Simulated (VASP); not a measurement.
# MnCoSn4 (I422) in VASP: single point with PBEsol

Aim: the single point of MnCoSn4 with PBEsol.

Program: VASP 6.6.1. These are calculated values, not measurements. Logs are shortened: lines on timing, memory, paths and dates and some standing lists are left out, and cuts for length are marked.

**1. The cell of the first run**

It takes space group I422 (No. 97, tetragonal). The conventional cell has a = 6.559 Å, b = 6.559 Å, c = 5.421 Å, α = 90.00°, β = 90.00°, γ = 90.00°. Mn (site symmetry 422) has 2 Co at 2.71 Å and 8 Sn at 2.80 Å within 3.6 Å. Co (site symmetry 422) has 2 Mn at 2.71 Å and 8 Sn at 2.80 Å within 3.6 Å. Sn (site symmetry 2) has 2 Co at 2.80 Å and 2 Mn at 2.80 Å and 11 Sn at 3.04 to 3.47 Å within 3.7 Å.

**2. Single point, PBEsol, collinear spin, antiferromagnetic start**

The input, INCAR:

```
PREC     = Accurate       # precision mode
ENCUT    = 520            # plane-wave cutoff, eV
EDIFF    = 1E-7           # SCF threshold, eV
ISMEAR   = -1             # smearing method
SIGMA    = 0.15           # smearing width, eV
LREAL    = False          # projectors in reciprocal space
LASPH    = True           # aspherical terms in the spheres
NELM     = 150            # most SCF steps
ALGO     = Normal         # electronic algorithm
ISIF     = 2              # what is computed and relaxed
LWAVE    = False          # write WAVECAR
LCHARG   = False          # write CHGCAR
ISPIN    = 2              # spin polarisation
MAGMOM   = 2.5 -2.5 0.9 -0.9 0 0 0 0 0 0 0 0 # initial moments
LORBIT   = 11             # projections on sites
LMAXMIX  = 4              # l up to which the mixer works
GGA      = PS             # functional
NBANDS   = 94             # bands
KPAR     = 8
```

The input, KPOINTS:

```
Automatic mesh
0
Gamma
  5 10 10
```

The input, POSCAR:

```
MnCoSn4
1.0
   -6.5592120000      6.5592120000      5.4206660000
    0.0000000000      0.0000000000      5.4206660000
    0.0000000000      6.5592120000      0.0000000000
Mn Co Sn
2 2 8
Direct
    0.0000000000      0.5000000000      0.0000000000
    0.5000000000      0.5000000000      0.0000000000
    0.0000000000      0.0000000000      0.0000000000
    0.5000000000      0.0000000000      0.0000000000
    0.8360075000      0.4139925000      0.8279850000
    0.3360075000      0.4139925000      0.8279850000
    0.1639925000      0.0860075000      0.1720150000
    0.6639925000      0.0860075000      0.1720150000
    0.3360075000      0.9139925000      0.5000000000
    0.8360075000      0.9139925000      0.5000000000
    0.6639925000      0.5860075000      0.5000000000
    0.1639925000      0.5860075000      0.5000000000
```

Potentials or basis: VASP PAW PBE potentials, release 64 (Mn_pv, Co, Sn_d).

Launch:

```
cat potpaw_PBE.64/Mn_pv/POTCAR potpaw_PBE.64/Co/POTCAR potpaw_PBE.64/Sn_d/POTCAR > POTCAR
mpirun -np 8 vasp_std > vasp.out
```

OUTCAR:

```text
PREC = Accurate
   ENCUT = 520
   EDIFF = 1E-7
   ISMEAR = -1
   LREAL = False
   LASPH = True
   NELM = 150
   ISIF = 2
   ISPIN = 2
   LORBIT = 11
   GGA = PS

 ion  position               nearest neighbor table
   1  0.000  0.500  0.000-   3 2.71   3 2.71   5 2.80   6 2.80   7 2.80  10 2.80  11 2.80  12 2.80
                             8 2.80   9 2.80
   2  0.500  0.500  0.000-   4 2.71   4 2.71   5 2.80   6 2.80   8 2.80   9 2.80  12 2.80  11 2.80
                             7 2.80  10 2.80
   3  0.000  0.000  0.000-   1 2.71   1 2.71   5 2.80   7 2.80   8 2.80  10 2.80   9 2.80  12 2.80
                            11 2.80   6 2.80
   4  0.500  0.000  0.000-   2 2.71   2 2.71   6 2.80   7 2.80   8 2.80   9 2.80  10 2.80  11 2.80
                            12 2.80   5 2.80
   5  0.836  0.414  0.828-   4 2.80   1 2.80   2 2.80   3 2.80   7 3.04   8 3.15   8 3.15  12 3.46
                            10 3.46  10 3.46  12 3.46  11 3.47   9 3.47   9 3.47  11 3.47
   6  0.336  0.414  0.828-   3 2.80   1 2.80   2 2.80   4 2.80   8 3.04   7 3.15   7 3.15  11 3.46
                             9 3.46   9 3.46  11 3.46  12 3.47  10 3.47  10 3.47  12 3.47
   7  0.164  0.086  0.172-   1 2.80   3 2.80   4 2.80   2 2.80   5 3.04   6 3.15   6 3.15  12 3.46
                            10 3.46  10 3.46  12 3.46   9 3.47  11 3.47  11 3.47   9 3.47
   8  0.664  0.086  0.172-   2 2.80   3 2.80   4 2.80   1 2.80   6 3.04   5 3.15   5 3.15  11 3.46
                             9 3.46   9 3.46  11 3.46  10 3.47  12 3.47  12 3.47  10 3.47
   9  0.336  0.914  0.500-   1 2.80   3 2.80   2 2.80   4 2.80  11 3.04  12 3.15  12 3.15   6 3.46
                             8 3.46   6 3.46   8 3.46   7 3.47   5 3.47   5 3.47   7 3.47
  10  0.836  0.914  0.500-   2 2.80   4 2.80   1 2.80   3 2.80  12 3.04  11 3.15  11 3.15   5 3.46
                             7 3.46   5 3.46   7 3.46   8 3.47   6 3.47   6 3.47   8 3.47
  11  0.664  0.586  0.500-   2 2.80   4 2.80   1 2.80   3 2.80   9 3.04  10 3.15  10 3.15   8 3.46
                             8 3.46   6 3.46   6 3.46   5 3.47   7 3.47   7 3.47   5 3.47
  12  0.164  0.586  0.500-   1 2.80   3 2.80   2 2.80   4 2.80  10 3.04   9 3.15   9 3.15   7 3.46
                             7 3.46   5 3.46   5 3.46   6 3.47   8 3.47   8 3.47   6 3.47

  LATTYP: Found a simple tetragonal cell.
 ALAT       =     6.5592120000
 C/A-ratio  =     0.8264203078

  Lattice vectors:

 A1 = (   6.5592120000,   0.0000000000,   0.0000000000)
 A2 = (   0.0000000000,   6.5592120000,   0.0000000000)
 A3 = (   0.0000000000,   0.0000000000,   5.4206660000)

Analysis of symmetry for initial positions (statically):
=====================================================================
 Subroutine PRICEL returns following result:

  LATTYP: Found a body centered tetragonal cell.
 ALAT       =     6.5592120000
 C/A-ratio  =     0.8264203078
[... 12 lines left out ...]
 Subroutine GETGRP returns: Found  8 space group operations
 (whereof  8 operations were pure point group operations)
 out of a pool of 16 trial point group operations.

The static configuration has the point symmetry D_4 .

Analysis of symmetry for dynamics (positions and initial velocities):
=====================================================================
 Subroutine PRICEL returns following result:

  LATTYP: Found a body centered tetragonal cell.
 ALAT       =     6.5592120000
 C/A-ratio  =     0.8264203078
[... 12 lines left out ...]
 Subroutine GETGRP returns: Found  8 space group operations
 (whereof  8 operations were pure point group operations)
 out of a pool of 16 trial point group operations.

The dynamic configuration has the point symmetry D_4 .

Analysis of structural, dynamic, and magnetic symmetry:
=====================================================================
 Subroutine PRICEL returns following result:

  LATTYP: Found a body centered tetragonal cell.
 ALAT       =     6.5592120000
 C/A-ratio  =     0.8264203078
[... 12 lines left out ...]
 Subroutine GETGRP returns: Found  8 space group operations
 (whereof  8 operations were pure point group operations)
 out of a pool of 16 trial point group operations.

The overall configuration has the point symmetry D_4 .

 Subroutine INISYM returns: Found  8 space group operations
 (whereof  8 operations are pure point group operations),
 and found     2 'primitive' translations

----------------------------------------------------------------------------------------

                                     Primitive cell

  volume of cell :     116.6074

[... 101 lines left out ...]
   NFREE  =      0    steps in history (QN), initial steepest desc. (CG)
   ISIF   =      2    stress and relaxation
   ISYM   =      2    0-nonsym 1-usesym 2-fastsym
   POTIM  = 0.5000    time-step for ionic-motion
   TEBEG  =    0.0;   TEEND  =   0.0 temperature during run
   PSTRESS=    0.0 pullay stress
   NELECT =     156.0000    total number of electrons
   NUPDOWN=      -1.0000    fix difference up-down
   EMIN   =  10.00;   EMAX   =-10.00  energy-range for DOS
   EFERMI =   0.00;   METHOD = LEGACY
   ISMEAR =    -1;   SIGMA  =   0.15  broadening in eV -4-tet -1-fermi 0-gaus
   EFERMI_NEDOS =   21; number of points for ismear=-14 and -15
   IALGO  =     38    algorithm
   IMIX   =      4    mixing-type and parameters
     AMIX     =   0.40;   BMIX     =  1.00
     AMIX_MAG =   1.60;   BMIX_MAG =  1.00
  volume/ion in A,a.u.               =      19.43       131.15
  Fermi-wavevector in a.u.,A,eV,Ry     =   1.431741  2.705598 27.890330  2.049881
  Thomas-Fermi vector in A             =   2.551444
   LORBIT       =     11    0 simple, 1 ext, 2 COOP (PROOUT), +10 PAW based schemes
   GGA     = PS    functional components
   LHFCALC =     F    Hartree Fock is set to
   AEXX    =    0.0000 exact exchange contribution
   IVDW    =     0    specifies the selected vdW correction
   LEPSILON=     F    determine dielectric tensor
   LRPA    =     F    only Hartree local field effects (RPA)
 spin polarized calculation
  energy-cutoff  :      520.00
  volume of cell :      233.21
 maximum number of plane-waves:      6318
   NGX = 39   NGY = 21   NGZ = 25

 number of electron     155.9999997 magnetization      -0.0000000

 number of electron     155.9999997 magnetization       0.0000000

 Free energy of the ion-electron system (eV)
  ---------------------------------------------------
  ext. energy  EPLUGINS =         0.00000000
  ---------------------------------------------------
  free energy    TOTEN  =       -69.84215503 eV

  energy without entropy =      -69.31082272  energy(sigma->0) =      -69.57648888

 E-fermi :   9.7125     XC(G=0): -11.6844

 val. band max:        9.7093195989   @ k =  -0.0000   0.4000   0.1000
 cond. band min:       9.7185104197   @ k =  -0.4000   0.2000   0.0000
 fundamental gap:      0.0091908208
 Fermi energy:         9.7125415945

 spin component 1

 k-point     1 :       0.0000    0.0000    0.0000
  band No.  band energies     occupation
      1     -39.3228      1.00000
      2     -39.2153      1.00000
      3     -39.2153      1.00000
      4     -36.6348      1.00000
      5     -36.6348      1.00000
      6     -36.5589      1.00000
[... 2221 lines left out ...]
     89      12.4951      0.00000
     90      12.7970      0.00000

 [... further k-points ...]

 spin component 2

 k-point     1 :       0.0000    0.0000    0.0000
  band No.  band energies     occupation
      1     -39.3228      1.00000
      2     -39.2153      1.00000
      3     -39.2153      1.00000
      4     -36.6348      1.00000
      5     -36.6348      1.00000
      6     -36.5589      1.00000
[... 2221 lines left out ...]
     89      12.4951      0.00000
     90      12.7970      0.00000

 [... further k-points ...]

 [bands above 90 left out]

------------------------ aborting loop because EDIFF is reached ----------------------------------------

  FORCE on cell =-STRESS in cart. coord.  units (eV):
  Direction    XX          YY          ZZ          XY          YZ          ZX
  --------------------------------------------------------------------------------------
  -------------------------------------------------------------------------------------
  Total       -6.4070186     -6.4070186     -7.3418657      0.0000000      0.0000000     -0.0000000
  in kB      -44.0160007    -44.0160007    -50.4383688      0.0000000      0.0000000     -0.0000000
  external PRESSURE =     -46.1567901 kB  Pullay stress =       0.0000000 kB

 VOLUME and BASIS-vectors are now :
 -----------------------------------------------------------------------------
  energy-cutoff  :      520.00
  volume of cell :      233.21
      direct lattice vectors                 reciprocal lattice vectors
    -6.559212000  6.559212000  5.420666000    -0.152457338  0.000000000  0.000000000
     0.000000000  0.000000000  5.420666000     0.152457338  0.000000000  0.184479177
     0.000000000  6.559212000  0.000000000     0.152457338  0.152457338  0.000000000

 POSITION                                       TOTAL-FORCE (eV/Angst)
 -----------------------------------------------------------------------------------
      0.00000      0.00000      2.71033        -0.000000     -0.000000     -0.000000
     -3.27961      3.27961      5.42067        -0.000000     -0.000000     -0.000000
      0.00000      0.00000      0.00000         0.000000      0.000000     -0.000000
     -3.27961      3.27961      2.71033         0.000000     -0.000000      0.000000
     -5.48355     10.91448      6.77583        -0.011199     -0.011199     -0.000000
     -2.20394      7.63487      4.06550        -0.011199     -0.011199     -0.000000
     -1.07566      2.20394      1.35517         0.011199      0.011199      0.000000
     -4.35527      5.48355      4.06550         0.011199      0.011199      0.000000
     -2.20394      5.48355      6.77583        -0.011199      0.011199     -0.000000
     -5.48355      8.76316      9.48617        -0.011199      0.011199     -0.000000
     -4.35527      7.63487      6.77583         0.011199     -0.011199      0.000000
     -1.07566      4.35527      4.06550         0.011199     -0.011199      0.000000
 -----------------------------------------------------------------------------------
    total drift:                               -0.000001      0.000000      0.000001

  FREE ENERGIE OF THE ION-ELECTRON SYSTEM (eV)
  ---------------------------------------------------
  free  energy   TOTEN  =       -69.8421550268 eV

  energy  without entropy=      -69.3108227236  energy(sigma->0) =      -69.57648888

 total charge

# of ion       s       p       d       tot
------------------------------------------
    1        0.277   6.238   5.141  11.657
    2        0.277   6.238   5.141  11.657
    3        0.368   0.365   7.391   8.124
    4        0.368   0.365   7.391   8.124
    5        1.183   1.084  10.018  12.285
    6        1.183   1.084  10.018  12.285
    7        1.183   1.084  10.018  12.285
    8        1.183   1.084  10.018  12.285
    9        1.183   1.084  10.018  12.285
   10        1.183   1.084  10.018  12.285
   11        1.183   1.084  10.018  12.285
   12        1.183   1.084  10.018  12.285
--------------------------------------------------
tot         10.752  21.880 105.211 137.843

 magnetization (x)

# of ion       s       p       d       tot
------------------------------------------
    1        0.017   0.026   2.505   2.548
    2       -0.017  -0.026  -2.505  -2.548
    3       -0.004  -0.010   0.905   0.891
    4        0.004   0.010  -0.905  -0.891
    5        0.000   0.000   0.000   0.000
    6        0.000   0.000   0.000   0.000
    7        0.000   0.000   0.000   0.000
    8        0.000   0.000   0.000   0.000
    9        0.000   0.000   0.000   0.000
   10        0.000   0.000   0.000   0.000
   11        0.000   0.000   0.000   0.000
   12        0.000   0.000   0.000   0.000
--------------------------------------------------
tot          0.000   0.000   0.000   0.000
```

It took 8.4 min on 8 MPI ranks of Intel Xeon 6975P-C (Granite Rapids), shared host; peak memory 1.8 GiB.

Results:

```
Free energy                                           : -69.8422 eV
Pressure                                              : -4.6 GPa
Largest force                                         : 0.016 eV/Å
Band gap on the k mesh                                : zero (filled and empty bands overlap)
Net moment                                            : 0.00 μB per cell
Site moments                                          : Mn +2.55, -2.55; Co +0.89, -0.89; Sn +0.00 μB
Valence electrons inside the program's atomic spheres : Mn 11.66; Co 8.12; Sn 12.29
```

Forces on the atoms (eV/Å):
```
Mn   0.000  0.000  0.000
Mn   0.000  0.000  0.000
Co   0.000  0.000  0.000
Co   0.000  0.000  0.000
Sn  -0.011 -0.011  0.000
Sn  -0.011 -0.011  0.000
Sn   0.011  0.011  0.000
Sn   0.011  0.011  0.000
Sn  -0.011  0.011  0.000
Sn  -0.011  0.011  0.000
Sn   0.011 -0.011  0.000
Sn   0.011 -0.011  0.000
```

Caveat: the cell stands under tension; the antiferromagnetic order is the one typed at the start, and another may lie lower; the PAW data sets were made with another functional, which shifts forces and pressure a little; spin-orbit coupling is left out, which moves the levels of the heavy elements.
